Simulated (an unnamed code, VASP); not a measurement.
# Cs2SnI6: VASP beside the unnamed code, part 2 of 2

Wanted: the spread between two codes on one cell, functional and k mesh.

VASP 6.6.1 and the unnamed code.

So far. Step 2 (unnamed code: single point, PBE): The run ends at a pressure of 1.57 GPa, with forces up to 0.28 eV/Å.

## Step 3: VASP: single point, PBE

Level of this step: PBE; plane waves and PAW (Sn_d, Cs_sv, I, Sn_d) (VASP).

The same cell, functional, mesh and smearing now go to VASP, with its own data sets and cutoff.

Lines of VASP's logs that name or quote its potential files are left out.

INCAR

```
SYSTEM = Cs2SnI6
PREC = Accurate
ENCUT = 400
EDIFF = 1E-06
NELM = 100
ISMEAR = 0
SIGMA = 0.05
LREAL = Auto
ALGO = Normal
GGA = PE
LWAVE = .FALSE.
LCHARG = .FALSE.
NCORE = 8
ICORELEVEL = 1
```

POSCAR

```
Cs2SnI6
1.0
    0.0000000000     11.6276000000     11.6276000000
   11.6276000000      0.0000000000     11.6276000000
   11.6276000000     11.6276000000      0.0000000000
Sn Cs I Sn
1 16 48 7
Direct
    0.0000000000      0.0000000000      0.0000000000
    0.1250000000      0.1250000000      0.1250000000
    0.1250000000      0.1250000000      0.6250000000
    0.1250000000      0.6250000000      0.1250000000
    0.1250000000      0.6250000000      0.6250000000
    0.6250000000      0.1250000000      0.1250000000
    0.6250000000      0.1250000000      0.6250000000
    0.6250000000      0.6250000000      0.1250000000
    0.6250000000      0.6250000000      0.6250000000
    0.3750000000      0.3750000000      0.3750000000
    0.3750000000      0.3750000000      0.8750000000
    0.3750000000      0.8750000000      0.3750000000
    0.3750000000      0.8750000000      0.8750000000
    0.8750000000      0.3750000000      0.3750000000
    0.8750000000      0.3750000000      0.8750000000
    0.8750000000      0.8750000000      0.3750000000
    0.8750000000      0.8750000000      0.8750000000
    0.3773200000      0.1226800000      0.1226800000
    0.3773200000      0.1226800000      0.6226800000
    0.3773200000      0.6226800000      0.1226800000
    0.3773200000      0.6226800000      0.6226800000
    0.8773200000      0.1226800000      0.1226800000
    0.8773200000      0.1226800000      0.6226800000
    0.8773200000      0.6226800000      0.1226800000
    0.8773200000      0.6226800000      0.6226800000
    0.1226800000      0.3773200000      0.1226800000
    0.1226800000      0.3773200000      0.6226800000
    0.1226800000      0.8773200000      0.1226800000
    0.1226800000      0.8773200000      0.6226800000
    0.6226800000      0.3773200000      0.1226800000
    0.6226800000      0.3773200000      0.6226800000
    0.6226800000      0.8773200000      0.1226800000
    0.6226800000      0.8773200000      0.6226800000
    0.1226800000      0.3773200000      0.3773200000
    0.1226800000      0.3773200000      0.8773200000
    0.1226800000      0.8773200000      0.3773200000
    0.1226800000      0.8773200000      0.8773200000
    0.6226800000      0.3773200000      0.3773200000
    0.6226800000      0.3773200000      0.8773200000
    0.6226800000      0.8773200000      0.3773200000
    0.6226800000      0.8773200000      0.8773200000
    0.3773200000      0.1226800000      0.3773200000
    0.3773200000      0.1226800000      0.8773200000
    0.3773200000      0.6226800000      0.3773200000
    0.3773200000      0.6226800000      0.8773200000
    0.8773200000      0.1226800000      0.3773200000
    0.8773200000      0.1226800000      0.8773200000
    0.8773200000      0.6226800000      0.3773200000
    0.8773200000      0.6226800000      0.8773200000
    0.1226800000      0.1226800000      0.3773200000
    0.1226800000      0.1226800000      0.8773200000
    0.1226800000      0.6226800000      0.3773200000
    0.1226800000      0.6226800000      0.8773200000
    0.6226800000      0.1226800000      0.3773200000
    0.6226800000      0.1226800000      0.8773200000
    0.6226800000      0.6226800000      0.3773200000
    0.6226800000      0.6226800000      0.8773200000
    0.3773200000      0.3773200000      0.1226800000
    0.3773200000      0.3773200000      0.6226800000
    0.3773200000      0.8773200000      0.1226800000
    0.3773200000      0.8773200000      0.6226800000
    0.8773200000      0.3773200000      0.1226800000
    0.8773200000      0.3773200000      0.6226800000
    0.8773200000      0.8773200000      0.1226800000
    0.8773200000      0.8773200000      0.6226800000
    0.0000000000      0.0000000000      0.5000000000
    0.0000000000      0.5000000000      0.0000000000
    0.0000000000      0.5000000000      0.5000000000
    0.5000000000      0.0000000000      0.0000000000
    0.5000000000      0.0000000000      0.5000000000
    0.5000000000      0.5000000000      0.0000000000
    0.5000000000      0.5000000000      0.5000000000
```

KPOINTS

```
Automatic mesh
0
Gamma
2 2 2
0 0 0
```

Potentials, in the order of the species: Sn_d, Cs_sv, I and Sn_d (PBE family, release 64).

Launch:

```
mpirun -np 8 vasp_std
```

Numbers of over 12 decimals in the logs are rounded to 6 here.

The program printed:

```text
[banner, memory and clock lines left out]
running    8 mpi-ranks, on    1 nodes
[...]
|                                                                             |
|           W    W    AA    RRRRR   N    N  II  N    N   GGGG   !!!           |
|           W    W   A  A   R    R  NN   N  II  NN   N  G    G  !!!           |
|           W    W  A    A  R    R  N N  N  II  N N  N  G       !!!           |
|           W WW W  AAAAAA  RRRRR   N  N N  II  N  N N  G  GGG   !            |
|           WW  WW  A    A  R   R   N   NN  II  N   NN  G    G                |
|           W    W  A    A  R    R  N    N  II  N    N   GGGG   !!!           |
|                                                                             |
|     For optimal performance we recommend to set                             |
|       NCORE = 2 up to number-of-cores-per-socket                            |
|     NCORE specifies how many cores store one orbital (NPAR=cpu/NCORE).      |
|     This setting can greatly improve the performance of VASP for DFT.       |
|     The default, NCORE=1 might be grossly inefficient on modern             |
|     multi-core architectures or massively parallel machines. Do your        |
|     Unfortunately you need to use the default for GW and RPA                |
|     calculations (for HF NCORE is supported but not extensively tested      |
|     yet).                                                                   |
|                                                                             |

 LDA part: xc-table for (Slater+PW92), standard interpolation
 POSCAR, INCAR and KPOINTS ok, starting setup
[...]
entering main loop
       N       E                     dE             d eps       ncg     rms          rms(c)
DAV:   1     0.450145698653E+04    0.45015E+04   -0.20238E+05  2274   0.120E+03
DAV:   2     0.420469966606E+03   -0.40810E+04   -0.39489E+04  2626   0.259E+02
DAV:   3    -0.156724963476E+03   -0.57719E+03   -0.57131E+03  2467   0.124E+02
DAV:   4    -0.185146340825E+03   -0.28421E+02   -0.28325E+02  2436   0.343E+01
[...]
DAV:  12    -0.182489363388E+03   -0.33592E-03   -0.41849E-04  2396   0.294E-02    0.504E-02
DAV:  13    -0.182489405008E+03   -0.41620E-04   -0.93986E-05  2380   0.132E-02    0.120E-02
DAV:  14    -0.182489404750E+03    0.25753E-06   -0.54281E-06  1980   0.393E-03
   1 F= -.18248940E+03 E0= -.18248872E+03  d E =-.137722E-02
```

Parts of OUTCAR (step 3):

```text
  Total       30.6463554     30.6463554     30.6463554     -0.0000000      0.0000000     -0.0000000
  in kB       15.6166965     15.6166965     15.6166965     -0.0000000      0.0000000     -0.0000000
  external PRESSURE =      15.6166965 kB  Pullay stress =       0.0000000 kB

 POSITION                                       TOTAL-FORCE (eV/Angst)
 -----------------------------------------------------------------------------------
      0.00000      0.00000      0.00000         0.000000      0.000000      0.000000
      2.90690      2.90690      2.90690        -0.000001     -0.000001     -0.000001
      8.72070      8.72070      2.90690         0.000001      0.000001     -0.000001
      8.72070      2.90690      8.72070         0.000001     -0.000001      0.000001
     14.53450      8.72070      8.72070         0.000001     -0.000001     -0.000001
      2.90690      8.72070      8.72070        -0.000001      0.000001      0.000001
      8.72070     14.53450      8.72070        -0.000001      0.000001     -0.000001
      8.72070      8.72070     14.53450        -0.000001     -0.000001      0.000001
     14.53450     14.53450     14.53450         0.000001      0.000001      0.000001
      8.72070      8.72070      8.72070        -0.000001     -0.000001     -0.000001
     14.53450     14.53450      8.72070         0.000001      0.000001     -0.000001
     14.53450      8.72070     14.53450         0.000001     -0.000001      0.000001
     20.34830     14.53450     14.53450         0.000001     -0.000001     -0.000001
      8.72070     14.53450     14.53450        -0.000001      0.000001      0.000001
[...]
-----------------------------------------------------------------------------------
    total drift:                               -0.000000      0.000000      0.000000

  FREE ENERGIE OF THE ION-ELECTRON SYSTEM (eV)
  ---------------------------------------------------
  free  energy   TOTEN  =      -182.4894047503 eV

  energy  without entropy=     -182.4880275273  energy(sigma->0) =     -182.48871614

[... 3 further parts left out ...]
[key lines of the parts left out:]
E-fermi :   2.0263
```

These are scalar-relativistic Kohn-Sham levels of the ground state, with no core hole, so they are not binding energies.

## Step 4: Differences

Known differences besides the PAW data sets themselves: the data sets hold 1072 valence electrons in the unnamed code (default PAW (the set named soft_2) files) and 592 in VASP; the cutoff is 420 eV in the unnamed code and 400 eV in VASP (PREC = Accurate, projectors in real space); VASP leaves aspherical gradient terms in its spheres out (LASPH is not set), the unnamed code keeps them. Total energies have different zeros and are not compared.

Compared:

| quantity | unnamed code | VASP | difference |
| --- | --- | --- | --- |
| pressure (GPa) | 1.57 | 1.56 | +0.01 |
| gap on the k mesh (eV) | 0.158 | 0.155 | +0.003 |

Forces on 10 of the 72 atoms, picked by the larger force of the two programs (eV/Å; atoms numbered as in POSCAR):

| atom | unnamed code x, y, z | VASP x, y, z |
| --- | --- | --- |
| I50 | 0.000, 0.000, 0.279 | 0.000, 0.000, 0.277 |
| I51 | 0.000, 0.000, 0.279 | 0.000, 0.000, 0.277 |
| I52 | 0.000, 0.000, 0.279 | 0.000, 0.000, 0.277 |
| I54 | 0.000, 0.000, 0.279 | 0.000, 0.000, 0.277 |
| I55 | 0.000, 0.000, 0.279 | 0.000, 0.000, 0.277 |
| I56 | 0.000, 0.000, 0.279 | 0.000, 0.000, 0.277 |
| I57 | 0.000, 0.000, 0.279 | 0.000, 0.000, 0.277 |
| I59 | 0.000, 0.000, -0.279 | 0.000, 0.000, -0.277 |
| I60 | 0.000, 0.000, -0.279 | 0.000, 0.000, -0.277 |
| I61 | 0.000, 0.000, -0.279 | 0.000, 0.000, -0.277 |

The forces differ by 0.7 meV/Å r.m.s., which is 0.5 % of the r.m.s. force of 0.13 eV/Å (both taken over all components). The unnamed code's pressure holds a Pulay correction of 0.02 GPa; VASP's holds none.

## Step 5: Summary of results

```yaml
r_m_s_force_difference_single_point_pbe: 0.66 meV/Å
```

**Reading.** The r.m.s. force difference is 0.66 meV/Å (single point, PBE), within the 12 meV/Å picked in this series as the mark of a large difference. Differences of this kind measure data sets and numerical settings, not the functional's error against experiment.

[Lines on the potential files, build, host, timing and source positions are cut from VASP's logs without a mark.]

[Logs are printed without paths, hosts, clocks, repeated set-up lines and the standing remarks that a program may print on its own settings, such as how far it seeks lower states.]

[Hosts, paths, dates, database ids (printed as entryN), source tags and the programs' standing remarks are cut or masked in the printed files.]
